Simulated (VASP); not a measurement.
# CaGe2Pd2 (I4/mmm) in VASP: electric field gradients with PBEsol

Aim: the electric field gradients of CaGe2Pd2 with PBEsol.

Program: VASP 6.6.1. These are calculated values, not measurements. Logs are shortened: lines on timing, memory, paths and dates and some standing lists are left out, and cuts for length are marked.

### Step 1. The cell of the first run

It takes space group I4/mmm (No. 139, tetragonal). The conventional cell has a = 4.309 Å, b = 4.309 Å, c = 10.112 Å, α = 90.00°, β = 90.00°, γ = 90.00°. Ca (site symmetry 4/mmm) has 10 Ge at 3.29 to 3.80 Å and 8 Pd at 3.32 Å and 4 Ca at 4.31 Å within 4.4 Å. Ge (site symmetry 4mm) has 1 Ge at 2.50 Å and 4 Pd at 2.50 Å and 4 Ca at 3.29 Å within 3.3 Å. Pd (site symmetry -4m2) has 4 Ge at 2.50 Å and 4 Pd at 3.05 Å and 4 Ca at 3.32 Å within 3.4 Å.

### Step 2. Electric field gradients, PBEsol

Input file INCAR:

```
PREC = Accurate
ENCUT = 520
EDIFF = 1E-8
ISMEAR = -1
SIGMA = 0.05
LREAL = False
LASPH = True
NELM = 60
ALGO = Normal
ISIF = 2
LWAVE = False
LCHARG = False
GGA = PS
LEFG = True
NBANDS = 37
```

Input file KPOINTS:

```
regular mesh
0
Gamma
  11 11 11
```

Input file POSCAR:

```
CaGe2Pd2
1.0
   -2.1545804327      2.1545804327      5.0560525547
    2.1545804327     -2.1545804327      5.0560525547
    2.1545804327      2.1545804327     -5.0560525547
Ca Ge Pd
1 2 2
Direct
    0.0000000000      0.0000000000      0.0000000000
    0.3762142000      0.3762142000      0.0000000000
    0.6237858000      0.6237858000      0.0000000000
    0.7500000000      0.2500000000      0.5000000000
    0.2500000000      0.7500000000      0.5000000000
```

Potentials or basis: VASP PAW PBE potentials, release 64 (Ca_sv, Ge_d, Pd).

Started as:

```bash
> cat potpaw_PBE.64/Ca_sv/POTCAR potpaw_PBE.64/Ge_d/POTCAR potpaw_PBE.64/Pd/POTCAR > POTCAR
> mpirun -np 1 vasp_std > vasp.out
```

OUTCAR:

```text
PREC = Accurate
   ENCUT = 520
   EDIFF = 1E-8
   ISMEAR = -1
   LREAL = False
   LASPH = True
   NELM = 60
   ISIF = 2
   GGA = PS

 ion  position               nearest neighbor table
   1  0.000  0.000  0.000-
   2  0.376  0.376  0.000-   3 2.50   4 2.50   5 2.50   5 2.50   4 2.50
   3  0.624  0.624  0.000-   2 2.50   4 2.50   5 2.50   4 2.50   5 2.50
   4  0.750  0.250  0.500-   2 2.50   3 2.50   2 2.50   3 2.50   5 3.05   5 3.05   5 3.05   5 3.05

   5  0.250  0.750  0.500-   2 2.50   3 2.50   2 2.50   3 2.50   4 3.05   4 3.05   4 3.05   4 3.05

  LATTYP: Found a body centered tetragonal cell.
 ALAT       =     4.3091608654
 C/A-ratio  =     2.3466529622

  Lattice vectors:

 A1 = (  -2.1545804327,   2.1545804327,   5.0560525547)
 A2 = (   2.1545804327,  -2.1545804327,   5.0560525547)
 A3 = (   2.1545804327,   2.1545804327,  -5.0560525547)

Analysis of symmetry for initial positions (statically):
=====================================================================
 Subroutine PRICEL returns:
 Original cell was already a primitive cell.

 Routine SETGRP: Setting up the symmetry group for a
 body centered tetragonal supercell.

 Subroutine GETGRP returns: Found 16 space group operations
 (whereof 16 operations were pure point group operations)
 out of a pool of 16 trial point group operations.

The static configuration has the point symmetry D_4h.

Analysis of symmetry for dynamics (positions and initial velocities):
=====================================================================
 Subroutine PRICEL returns:
 Original cell was already a primitive cell.

 Routine SETGRP: Setting up the symmetry group for a
 body centered tetragonal supercell.

 Subroutine GETGRP returns: Found 16 space group operations
 (whereof 16 operations were pure point group operations)
 out of a pool of 16 trial point group operations.

The dynamic configuration has the point symmetry D_4h.

 Subroutine INISYM returns: Found 16 space group operations
 (whereof 16 operations are pure point group operations),
 and found     1 'primitive' translations

[... 144 lines left out ...]
  free energy    TOTEN  =       -27.63918639 eV

  energy without entropy =      -27.61682270  energy(sigma->0) =      -27.62800454

 E-fermi :   6.8177     XC(G=0): -11.3816

 val. band max:        6.8124635004   @ k =   0.1818   0.1818   0.0909
 cond. band min:       6.8350960851   @ k =  -0.2727   0.3636   0.1818
 fundamental gap:      0.0226325847
 Fermi energy:         6.8176806692

 k-point     1 :       0.0000    0.0000    0.0000
  band No.  band energies     occupation
      1     -33.9301      2.00000
      2     -17.6718      2.00000
      3     -17.6009      2.00000
      4     -17.6009      2.00000
      5     -17.5457      2.00000
      6     -17.5386      2.00000
[... 949 lines left out ...]
     36      11.9536      0.00000
     37      12.4317      0.00000

 [... further k-points ...]
[... 5 lines left out ...]
  --------------------------------------------------------------------------------------
  -------------------------------------------------------------------------------------
  Total       -1.2871816     -1.2871816     -0.9416477      0.0000000      0.0000000      0.0000000
  in kB      -21.9661237    -21.9661237    -16.0694887      0.0000000      0.0000000      0.0000000
  external PRESSURE =     -20.0005787 kB  Pullay stress =       0.0000000 kB

 VOLUME and BASIS-vectors are now :
 -----------------------------------------------------------------------------
  energy-cutoff  :      520.00
  volume of cell :       93.89
      direct lattice vectors                 reciprocal lattice vectors
    -2.154580433  2.154580433  5.056052555     0.000000000  0.232063743  0.098891377
     2.154580433 -2.154580433  5.056052555     0.232063743  0.000000000  0.098891377
     2.154580433  2.154580433 -5.056052555     0.232063743  0.232063743  0.000000000

 POSITION                                       TOTAL-FORCE (eV/Angst)
 -----------------------------------------------------------------------------------
      0.00000      0.00000      0.00000         0.000000      0.000000     -0.000000
      0.00000      0.00000      3.80432        -0.000000     -0.000000     -0.180265
      0.00000      0.00000      6.30779        -0.000000     -0.000000      0.180265
     -0.00000      2.15458      2.52803         0.000000      0.000000      0.000000
      2.15458     -0.00000      2.52803         0.000000      0.000000      0.000000
 -----------------------------------------------------------------------------------
    total drift:                               -0.000000     -0.000000      0.000000

  FREE ENERGIE OF THE ION-ELECTRON SYSTEM (eV)
  ---------------------------------------------------
  free  energy   TOTEN  =       -27.6391863899 eV

  energy  without entropy=      -27.6168226987  energy(sigma->0) =      -27.62800454

 Electric field gradients (V/A^2)
---------------------------------------------------------------------
 ion       V_xx      V_yy      V_zz      V_xy      V_xz      V_yz
---------------------------------------------------------------------
   1       4.016     4.016    -8.032    -0.000    -0.000    -0.000
   2     -16.195   -16.195    32.390    -0.003    -0.001    -0.001
   3     -16.195   -16.195    32.390    -0.003    -0.001    -0.001
   4     -13.147   -13.147    26.293    -0.001    -0.000    -0.000
   5     -13.147   -13.147    26.293    -0.001    -0.000    -0.000
---------------------------------------------------------------------

 Electric field gradients after diagonalization (V/A^2)
 (convention: |V_zz| > |V_xx| > |V_yy|)
----------------------------------------------------------------------
 ion       V_xx      V_yy      V_zz     asymmetry (V_yy - V_xx)/ V_zz
----------------------------------------------------------------------
   1       4.017     4.016    -8.032       0.000
   2     -16.198   -16.192    32.390       0.000
   3     -16.198   -16.192    32.390       0.000
   4     -13.148   -13.146    26.293       0.000
   5     -13.148   -13.146    26.293       0.000
----------------------------------------------------------------------

           NMR quadrupolar parameters

 Cq : quadrupolar parameter    Cq=e*Q*V_zz/h
 eta: asymmetry parameters     (V_yy - V_xx)/ V_zz
 Q  : nuclear electric quadrupole moment in mb (millibarn)
----------------------------------------------------------------------
 ion       Cq(MHz)       eta       Q (mb)
----------------------------------------------------------------------
   1      -0.019       0.000       1.000
   2       0.078       0.000       1.000
   3       0.078       0.000       1.000
   4       0.064       0.000       1.000
   5       0.064       0.000       1.000
----------------------------------------------------------------------
```

stdout:

```text
POSCAR found type information on POSCAR CaGePd
 POSCAR found :  3 types and       5 ions
 scaLAPACK will be used
 -----------------------------------------------------------------------------
|                                                                             |
|                                                                             |
|     You enforced a specific xc type in the INCAR file but a different       |
|     I HOPE YOU KNOW WHAT YOU ARE DOING!                                     |
|                                                                             |
 -----------------------------------------------------------------------------

 LDA part: xc-table for (Slater+PW92), standard interpolation
 POSCAR, INCAR and KPOINTS ok, starting setup
 FFT: planning ... GRIDC
 FFT: planning ... GRID_SOFT
 FFT: planning ... GRID
 WAVECAR not read
 entering main loop
ion   1

ion   2

ion   3

ion   4

ion   5
```

Run time: 13 min. Hardware: 1 thread of Intel Xeon 8481C, shared host; peak memory 0.62 GiB.

What came out:

| Item | Value |
| --- | --- |
| Free energy | -27.6392 eV |
| Pressure | -2.0 GPa |
| Largest force | 0.180 eV/Å |
| Band gap on the k mesh | zero (bands 29 and 30 overlap by 1.77 eV) |
| Largest electric field gradient by atom | Ca -8.0; Ge +32.4; Pd +26.3 V/Å² |

Forces on the atoms (eV/Å):
```
Ca   0.000  0.000  0.000
Ge   0.000  0.000 -0.180
Ge   0.000  0.000  0.180
Pd   0.000  0.000  0.000
Pd   0.000  0.000  0.000
```

Stress tensor (GPa, compression positive):
```
-2.20  0.00  0.00
 0.00 -2.20  0.00
 0.00  0.00 -1.61
```

Electric field gradients, principal values (V/Å²):
```
atom    least   middle  greatest (by size)
1 Ca    4.016    4.017              -8.032
2 Ge  -16.192  -16.198              32.390
3 Ge  -16.192  -16.198              32.390
4 Pd  -13.146  -13.148              26.293
5 Pd  -13.146  -13.148              26.293
```

Caveat: without QUAD_EFG the Cq values of the log hold for a quadrupole moment of 1 mb, not for the nuclei; the PAW data sets were made with another functional, which shifts forces and pressure a little.

The gap in the log of VASP goes by the Fermi energy; the results here count the filled bands.